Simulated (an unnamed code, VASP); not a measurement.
## Te2Pt (Moncheite) in two plane-wave programs

One calculation is typed for both programs; each brings its own data sets and cutoff. How far apart do they land? The structure shown is the end of the unnamed-code relaxation below.

Main program and level: unnamed code; plane waves, with VASP 6.6.1 beside it; single point at PBE.

**1. Starting point**

Symmetry: P-3m1, No. 164, trigonal system. The conventional cell has a = 4.089 Å, b = 4.089 Å, c = 5.387 Å, α = 90.00°, β = 90.00°, γ = 120.00°. Nearest to Pt lie 6 Te at 2.73 Å. Te has 3 Pt at 2.73 Å nearest. Farther neighbours and most contacts between anions are not listed.

Structure file:

```cif
data_structure
_symmetry_space_group_name_H-M 'P-3m1'
_symmetry_Int_Tables_number 164
_cell_length_a 4.0887
_cell_length_b 4.0887
_cell_length_c 5.3865
_cell_angle_alpha 90.000
_cell_angle_beta 90.000
_cell_angle_gamma 120.000
_cell_volume 77.98
loop_
_atom_site_label
_atom_site_type_symbol
_atom_site_symmetry_multiplicity
_atom_site_Wyckoff_symbol
_atom_site_fract_x
_atom_site_fract_y
_atom_site_fract_z
_atom_site_occupancy
Pt1 Pt 1 a 0.00000 0.00000 0.00000 1
Te1 Te 2 d 0.66667 0.33333 0.74685 1
```

**2. The unnamed code: relaxation, PBE**

The unnamed code runs on its default PAW (the set named soft_2) files.

This run makes the geometry at which the two programs are then compared.

input.yaml

```yaml
crystal:
  lattice:
    - [4.01, 0.0, 0.0]
    - [-2.005, 3.4727618692, 0.0]
    - [0.0, 0.0, 5.201]
  atoms:
    - { symbol: Pt, position: [0.0, 0.0, 0.0] }
    - { symbol: Te, position: [0.6666666667, 0.3333333333, 0.75] }
    - { symbol: Te, position: [0.3333333333, 0.6666666667, 0.25] }
kpoints:
  mp_grid: { grid: [12, 12, 8] }
scf:
  occupations: { method: fermi_dirac, width: 0.08 }
hamiltonian:
  xc: pbe
  pseudopotentials: { kind: paw }
output:
  forces: true
relax:
  f_tol: 0.01
  max_steps: 50
  cell: {}
```

The run is started by

```sh
$ dft run input.yaml --threads 4 --pin off --max-ram 8192MiB --backend cpu --events-out ev --progress --plain --runs-dir out
```

Numbers of over 12 decimals in the logs are rounded to 6 here.

What it wrote:

```text
Engine: dft, aarch64-unknown-linux-gnu
Pseudopotentials: kind: paw
Pseudopotential: Pt, paw, valence charge 18, recommended cutoff 420 eV (normal), Pt.paw
Pseudopotential: Te, paw, valence charge 16, recommended cutoff 420 eV (normal), Te.paw
Functional definition: PBE
  parameter kappa = 0.804
  parameter beta = 0.066725
  exchange = pbe_x(kappa = kappa, mu = beta*pi^2/3)
  correlation = pbe_c(beta = beta)
Crystal: 3 atoms, lattice volume = 72.428 Å³
Basis set: ecut = 420 eV, 1409 PW (Γ), exchange–correlation on 54×54×72 points (8 copies of the dense FFT grid, shifted against one another)
Bands: 30, of which v1, the nominal top of the filled ones, is band 25 counted from 1 (24 counted from 0)
Symmetry: 12 space group operations
Space group: P-3m1 (ITA 164), of the structure as read, at distance tolerance 4.2e-5 Å
k-points: 131 of 1152
Non-local potential: Pt, projectors of the file, l = 0: 3, l = 1: 2, l = 2: 2, l = 3: 1
Non-local potential: Te, projectors of the file, l = 0: 2, l = 1: 2, l = 2: 2, l = 3: 2
PAW form: soft (Blöchl's): semilocal exchange-correlation on the pseudo side does not see the compensation charge
PAW one-centre angular grid: Pt, 590 points (default); XC on 64 Gauss nodes
PAW one-centre angular grid: Te, 590 points (default); XC on 64 Gauss nodes
Initial density: superposition of atomic densities (neutral atoms: chi_scale 0, normalization atom), corrected by the library's trained network
Initial wavefunctions: pseudopotential atomic-orbital guess
Functional: x = pbe(κ = 0.804, μ = 0.219515), c = pbe(β = 0.066725)
SCF iter   1: F=—  HF=-26483.960713 eV  |F-HF|=—  |Δ(HF+E_count)|=         —  Δρ=2.47e-3  dr2=5.00e-3  ethr=1.77e-3  ⟨swp⟩=6.4  Hψ=17053  notcnv=0
preconditioner: auto → LDOS  [metal: Δε(μ)=0.018 eV  Ē_g=9.186 eV  σ=0.080 eV  W_gap=0.06  n_scr=22 (ndim 8)  ℏωp=20.5 eV  f_vac=0.015  D(μ)=1.15/eV (n_scr^D=2)  β→1.0]
SCF iter   2: F=—  HF=-26483.961988 eV  |F-HF|=—  |Δ(HF+E_count)|=   1.27e-3  Δρ=1.99e-3  dr2=4.67e-3  ethr=1.00e-5  ⟨swp⟩=2.0  Hψ=8684  notcnv=0
SCF iter   3: F=—  HF=-26483.960460 eV  |F-HF|=—  |Δ(HF+E_count)|=   1.53e-3  Δρ=2.80e-4  dr2=5.30e-5  ethr=9.33e-6  ⟨swp⟩=2.0  Hψ=6685  notcnv=0
SCF iter   4: F=—  HF=-26483.960461 eV  |F-HF|=—  |Δ(HF+E_count)|=   1.62e-6  Δρ=5.72e-5  dr2=1.39e-6  ethr=1.06e-7  ⟨swp⟩=2.0  Hψ=6730  notcnv=0
iter 5 did not close the SCF: its close was put off for the readings that it lacked (scf_convergence_deferred on its scf_iter line)
SCF iter   5: F=-26483.960465 eV  HF=-26483.960465 eV  |F-HF|=5.91e-8  |Δ(HF+E_count)|=   3.36e-6  Δρ=1.08e-5  dr2=6.21e-8  ethr=2.77e-9  ⟨swp⟩=2.0  Hψ=5518  notcnv=0
SCF iter   6: F=-26483.960465 eV  HF=-26483.960465 eV  |F-HF|=1.32e-9  |Δ(HF+E_count)|=   8.61e-8  Δρ=2.24e-6  dr2=2.96e-9  ethr=1.24e-10  ⟨swp⟩=2.9  Hψ=14355  notcnv=0
SCF 1 converged in 6 iterations: F = -26483.960465 eV  dr2 = 2.96e-9
  greatest PAW one-centre occupation: 1.000 electrons in one spin orbital (limit 2), on the Pt atom at site 0 (counted from 0), in its partial waves of l = 0
relax step   1: F+E_penalty+E_count = -26483.96046482 eV  Δ(F+E_penalty+E_count) = +0.000e0 eV  max|allowed force component| = 1.017e0 eV/Å  Δτ_max = 0.0000 Å  P = +8.645 GPa  Ω = 72.428 Å³  (6 SCF iters, dr2 threshold 1.00e-7 eV, accepted)
[...]
relax step   4: F+E_penalty+E_count = -26484.10953206 eV  Δ(F+E_penalty+E_count) = -4.112e-3 eV  max|allowed force component| = 4.284e-2 eV/Å  Δτ_max = 0.0134 Å  P = +0.106 GPa  Ω = 77.167 Å³  energy of the carried Pulay correction = -1.244e-3 eV  (4 SCF iters, dr2 threshold 3.00e-7 eV, accepted)
[...]
relax step   5: F+E_penalty+E_count = -26484.10958353 eV  Δ(F+E_penalty+E_count) = -5.147e-5 eV  max|allowed force component| = 4.962e-2 eV/Å  Δτ_max = 0.0242 Å  P = -0.143 GPa  Ω = 78.295 Å³  energy of the carried Pulay correction = -1.528e-3 eV  (5 SCF iters, dr2 threshold 1.15e-7 eV, accepted)
[...]
relax step   6: F+E_penalty+E_count = -26484.11049991 eV  Δ(F+E_penalty+E_count) = -9.164e-4 eV  max|allowed force component| = 6.145e-3 eV/Å  Δτ_max = 0.0077 Å  P = -0.028 GPa  Ω = 78.026 Å³  energy of the carried Pulay correction = -1.461e-3 eV  (4 SCF iters, dr2 threshold 2.12e-7 eV, accepted)
[...]
relax step   7: F+E_penalty+E_count = -26484.11052284 eV  Δ(F+E_penalty+E_count) = -2.293e-5 eV  max|allowed force component| = 1.899e-4 eV/Å  Δτ_max = 0.0001 Å  P = -0.001 GPa  Ω = 77.984 Å³  energy of the carried Pulay correction = -1.450e-3 eV  (4 SCF iters, dr2 threshold 8.50e-9 eV, accepted)
[...]
relax step   8: F+E_penalty+E_count = -26484.11177109 eV  Δ(F+E_penalty+E_count) = -1.248e-3 eV  max|allowed force component| = 2.099e-4 eV/Å  Δτ_max = 0.0000 Å  P = -0.012 GPa  Ω = 77.984 Å³  stress off target by 1.68e-2 GPa  SCF on the basis re-selected at this cell (its energy is not comparable with the rows above)  (7 SCF iters)
basis re-selected at this cell: Δ(F+E_penalty+E_count) = -1.248e-3 eV, ΔP = -0.011 GPa vs the last step (what re-selecting the basis moved, of the pressure what is left beyond the Pulay correction that the steps carried, after the strain that the cell walked since its last selection, with what the two solves' SCF thresholds leave and, on support functions, any second-order correction that the steps lacked; it is no measure of the basis error at this ecutwfc). The dense FFT grid was sized anew with the basis: this SCF ran on 30×30×40 points, the steps before it on 27×27×36, so part of this shift can come from that change (see relax.cell in the input reference). [rest of the remark cut]
SCF converged after 7 iterations
Free energy (F): -26484.111771 eV
Harris-Foulkes:  -26484.111771 eV  (|F-HF|=1.46e-11)
Internal energy: -26484.085413 eV  (E = F + TS)
E sigma→0 (E₀):  -26484.098592 eV
Entropy (-TS):   -0.026358 eV (-8.786 meV/atom)
Fermi energy:    12.631730 eV
--- Per-component energies (eV) ---
  E_band       = -748.164304
  E_kinetic    = 998.922260
  E_local      = -4736.507176  (includes V_loc(G=0)·N_el)
  E_nonlocal   = -421.522088
  E_hartree    = 2485.886468
  E_xc         = -510.689822
  E_vxc        = -511.587092  (∫ρ·V_xc dr)
  E_paw        = -18779.084308  (= ΣΔE_a)
  E_vpaw       = -1049.243029  (= ΣTr[D̂ρ^β])
  E_aug_tail   = -0.000134  (compensation charges beyond the density's cutoff)
  E_ewald      = -5521.090615
  E_smearing   = -0.026358  (= −TS)
  E_closure    = -0.000000  (closes the sum)
  Σ components = -26484.111771   (vs F -26484.111771, Δ=0.00e0)
--- Forces (eV/Å), atoms counted from 1 ---
  atom   1  Pt     0.00000000     0.00000000     0.00000000
  atom   2  Te     0.00000000    -0.00000000    -0.00020994
  atom   3  Te     0.00000000     0.00000000     0.00020994
  max |Σ_I F_I| component: 2.89e-19 eV/Å
--- Stress (GPa, compression-positive) ---
       -0.009770      -0.000000       0.000000
       -0.000000      -0.009770       0.000000
       -0.000000       0.000000      -0.016779
  P = ⅓ Tr σ = -0.0121 GPa (-0.121 kbar)
--- Relaxed structure (7 steps of the walk, 6 accepted, 1 SCFs on fresh bases) ---
  F+E_penalty+E_count = -26484.11177109 eV   max|allowed force component| = 2.099e-4 eV/Å   (the final SCF, on the basis selected at the relaxed cell)
  cell:  # Å, volume = 77.9835 Å³
    - [4.088676, 0, 0]
    - [-2.044338, 3.540898, 7.105326318609939e-18]
    - [0, 1.0641329171162903e-17, 5.386502]
  atoms:
    - { symbol: Pt, position: [0, 0, -4.447153690897409e-19] }
    - { symbol: Te, position: [0.666667, 0.333333, 0.746850] }
    - { symbol: Te, position: [0.333333, 0.666667, 0.253150] }
```

Wall time 28 s (4 threads of Arm Neoverse V1, shared host); peak memory 0.56 GiB.

**3. VASP: single point, PBE**

The same cell, functional, mesh and smearing now go to VASP, with its own data sets and cutoff.

Lines of VASP's logs that name or quote its potential files are left out.

INCAR

```
SYSTEM = Te2Pt
PREC = Accurate
ENCUT = 400
EDIFF = 1E-06
NELM = 100
ISMEAR = -1
SIGMA = 0.08
LREAL = .FALSE.
ALGO = Normal
GGA = PE
NBANDS = 17
LASPH = .TRUE.
LORBIT = 11
LWAVE = .FALSE.
LCHARG = .FALSE.
KPAR = 2
ISIF = 2
```

POSCAR

```
Te2Pt
1.0
    4.0886762782      0.0000000000      0.0000000000
   -2.0443381391      3.5408975248      0.0000000000
    0.0000000000      0.0000000000      5.3865019951
Pt Te
1 2
Direct
    0.0000000000      0.0000000000      0.0000000000
    0.6666666667      0.3333333333      0.7468495014
    0.3333333333      0.6666666667      0.2531504986
```

KPOINTS

```
Automatic mesh
0
Gamma
12 12 8
0 0 0
```

PAW data sets: Pt and Te (PBE family, release 64).

The run is started by

```sh
$ mpirun -np 2 vasp_std
```

What it wrote:

```text
[banner, memory and clock lines left out]
running    2 mpi-ranks, on    1 nodes
 distrk:  each k-point on    1 cores,    2 groups
 distr:  one band on    1 cores,    1 groups

 POSCAR found type information on POSCAR PtTe
 POSCAR found :  2 types and       3 ions
 LDA part: xc-table for (Slater+PW92), standard interpolation
 POSCAR, INCAR and KPOINTS ok, starting setup
 FFT: planning ... GRIDC
 FFT: planning ... GRID_SOFT
 FFT: planning ... GRID
 WAVECAR not read
 entering main loop
       N       E                     dE             d eps       ncg     rms          rms(c)
DAV:   1     0.890158383747E+02    0.89016E+02   -0.79425E+03  4494   0.878E+02
DAV:   2    -0.103189914046E+02   -0.99335E+02   -0.96395E+02  5670   0.177E+02
DAV:   3    -0.139207642835E+02   -0.36018E+01   -0.35801E+01  5212   0.355E+01
DAV:   4    -0.139718074207E+02   -0.51043E-01   -0.51026E-01  6438   0.454E+00
DAV:   5    -0.139722740097E+02   -0.46659E-03   -0.46658E-03  5563   0.341E-01    0.121E+01
DAV:   6    -0.137225363190E+02    0.24974E+00   -0.23131E+00  4619   0.129E+01    0.814E+00
DAV:   7    -0.136076724266E+02    0.11486E+00   -0.55431E-01  4570   0.705E+00    0.368E+00
DAV:   8    -0.135850510077E+02    0.22621E-01   -0.68209E-02  4960   0.206E+00    0.886E-01
DAV:   9    -0.135836048212E+02    0.14462E-02   -0.79752E-03  5052   0.760E-01    0.408E-01
DAV:  10    -0.135837176254E+02   -0.11280E-03   -0.12977E-03  5096   0.227E-01    0.894E-02
DAV:  11    -0.135836957272E+02    0.21898E-04   -0.14840E-04  5395   0.913E-02    0.655E-02
DAV:  12    -0.135836962857E+02   -0.55849E-06   -0.11523E-05  5323   0.211E-02    0.363E-02
DAV:  13    -0.135836968718E+02   -0.58611E-06   -0.58547E-06  4656   0.161E-02
   1 F= -.13583697E+02 E0= -.13570379E+02  d E =-.266357E-01
```

Hardware: 2 MPI ranks of Intel Xeon 6975P-C (Granite Rapids), shared host.

Parts of OUTCAR (step 3):

```text
ion  position               nearest neighbor table
   1  0.000  0.000  0.000-   2 2.73   3 2.73   2 2.73   3 2.73   2 2.73   3 2.73
   2  0.667  0.333  0.747-   1 2.73   1 2.73   1 2.73   3 3.56   3 3.56   3 3.56   3 3.61   3 3.61
                             3 3.61
   3  0.333  0.667  0.253-   1 2.73   1 2.73   1 2.73   2 3.56   2 3.56   2 3.56   2 3.61   2 3.61
                             2 3.61

  LATTYP: Found a hexagonal cell.
 ALAT       =     4.0886762782
 C/A-ratio  =     1.3174195335

 Subroutine GETGRP returns: Found 12 space group operations
 (whereof 12 operations were pure point group operations)

The static configuration has the point symmetry D_3d.

 Found    131 irreducible k-points:

   k-points           NKPTS =    131   k-points in BZ     NKDIM =    131   number of bands    NBANDS=     17

   dimension x,y,z NGX =    28 NGY =   28 NGZ =   36
   dimension x,y,z NGXF=    56 NGYF=   56 NGZF=   72

   ENCUT  =  400.0 eV  29.40 Ry    5.42 a.u.   6.67  6.67  8.78*2*pi/ulx,y,z

   NELECT =      22.0000    total number of electrons

 k-points in reciprocal lattice and weights: Automatic mesh
   0.00000000  0.00000000  0.00000000       0.001
   0.08333333  0.00000000  0.00000000       0.005
   0.16666667  0.00000000  0.00000000       0.005
   0.25000000  0.00000000  0.00000000       0.005
   0.33333333  0.00000000  0.00000000       0.005
   0.41666667  0.00000000  0.00000000       0.005
   0.50000000  0.00000000  0.00000000       0.003
   0.08333333  0.08333333  0.00000000       0.005
   0.16666667  0.08333333  0.00000000       0.010
[...]
0.33333333  0.25000000  0.50000000       0.010
   0.33333333  0.33333333  0.50000000       0.002

 average (electrostatic) potential at core
       1 -66.8517       2 -87.3522       3 -87.3522

 E-fermi :   7.8329

 k-point     1 :       0.0000    0.0000    0.0000
  band No.  band energies     occupation
    ...
      6       4.2629      2.00000
      7       4.2629      2.00000
      8       5.2888      2.00000
      9       7.3587      1.99469
     10       7.3587      1.99469
     11       8.9262      0.00000
     12       8.9262      0.00000
     13       9.1093      0.00000
     14      10.7602      0.00000
     15      11.7690      0.00000
    ...

 k-point     2 :       0.0833    0.0000    0.0000
  band No.  band energies     occupation
    ...
      6       4.2023      2.00000
      7       4.2279      2.00000
      8       5.2051      2.00000
      9       6.8810      1.99999
     10       7.1665      1.99952
     11       8.3932      0.00182
     12       9.0585      0.00000
     13       9.3308      0.00000
     14      11.2902      0.00000
     15      12.1486      0.00000
    ...

 k-point     3 :       0.1667    0.0000    0.0000
  band No.  band energies     occupation
    ...
      7       4.1451      2.00000
      8       4.9279      2.00000
      9       6.1414      2.00000
     10       6.7178      2.00000
     11       7.6428      1.82997
     12       9.3449      0.00000
     13       9.3971      0.00000
     14      11.8409      0.00000
     15      12.5838      0.00000
     16      14.0877      0.00000
    ...

  Total       -0.0939711     -0.0939711     -0.0705496     -0.0000000      0.0000000      0.0000000
  in kB       -1.9306440     -1.9306440     -1.4494473     -0.0000000      0.0000000      0.0000000
  external PRESSURE =      -1.7702451 kB  Pullay stress =       0.0000000 kB

  energy-cutoff  :      400.00
  volume of cell :       77.98
      direct lattice vectors                 reciprocal lattice vectors
     4.088676278  0.000000000  0.000000000     0.244577935  0.141207136  0.000000000
    -2.044338139  3.540897525  0.000000000     0.000000000  0.282414273  0.000000000
     0.000000000  0.000000000  5.386501995     0.000000000  0.000000000  0.185649240

 POSITION                                       TOTAL-FORCE (eV/Angst)
 -----------------------------------------------------------------------------------
      0.00000      0.00000      0.00000         0.000000      0.000000      0.000000
      2.04434      1.18030      4.02291        -0.000000      0.000000      0.008398
     -0.00000      2.36060      1.36360         0.000000     -0.000000     -0.008398
 -----------------------------------------------------------------------------------
    total drift:                               -0.000000     -0.000000      0.000000

  FREE ENERGIE OF THE ION-ELECTRON SYSTEM (eV)
  ---------------------------------------------------
  free  energy   TOTEN  =       -13.5836968718 eV

  energy  without entropy=      -13.5570611497  energy(sigma->0) =      -13.57037901

 total charge
# of ion       s       p       d       tot
------------------------------------------
    1        0.656   0.598   8.066   9.320
    2        1.398   1.846   0.062   3.306
    3        1.398   1.846   0.062   3.306
--------------------------------------------------
tot          3.452   4.291   8.190  15.933

[... 3 further parts left out ...]
```

The run ends at a pressure of -0.18 GPa, with forces up to 0.0084 eV/Å.

**4. Comparison**

Known differences besides the PAW data sets themselves: the data sets hold 50 valence electrons in the unnamed code (default PAW (the set named soft_2) files) and 22 in VASP; the cutoff is 420 eV in the unnamed code and 400 eV in VASP; the unnamed code's pressure holds a Pulay correction, VASP's none. Total energies have different zeros and are not compared.

Compared:

| quantity | unnamed code | VASP | difference |
| --- | --- | --- | --- |
| pressure (GPa) | -0.01 | -0.18 | +0.16 |

At this near-relaxed geometry the largest component of a force difference is 9 meV/Å.

**5. Further runs**

How far does this hang on the set-up? Further runs change one program's set-up at a time, as the table lists.

| run | difference in pressure (GPa) |
| --- | --- |
| as above | 0.16 |
| VASP with the data sets Pt_sv_GW and Te_GW and a cutoff of 520 eV | 0.79 |

**6. Summary of results**

```json
{"difference in pressure (single point, PBE)": "0.16 GPa"}
```

In words: The difference in pressure is 0.16 GPa (single point, PBE), within the 1 GPa picked in this series as the mark of a large difference. For single point, PBE: no further run halves the difference in pressure (one raises it to 0.79 GPa). How closely two codes agree says nothing of how well the functional describes the real material.

[Lines on the potential files, build, host, timing and source positions are cut from VASP's logs without a mark.]

[Logs are printed without paths, hosts, clocks, repeated set-up lines and the standing remarks that a program may print on its own settings, such as how far it seeks lower states.]

[Hosts, paths, dates, database ids (printed as entryN), source tags and the programs' standing remarks are cut or masked in the printed files.]
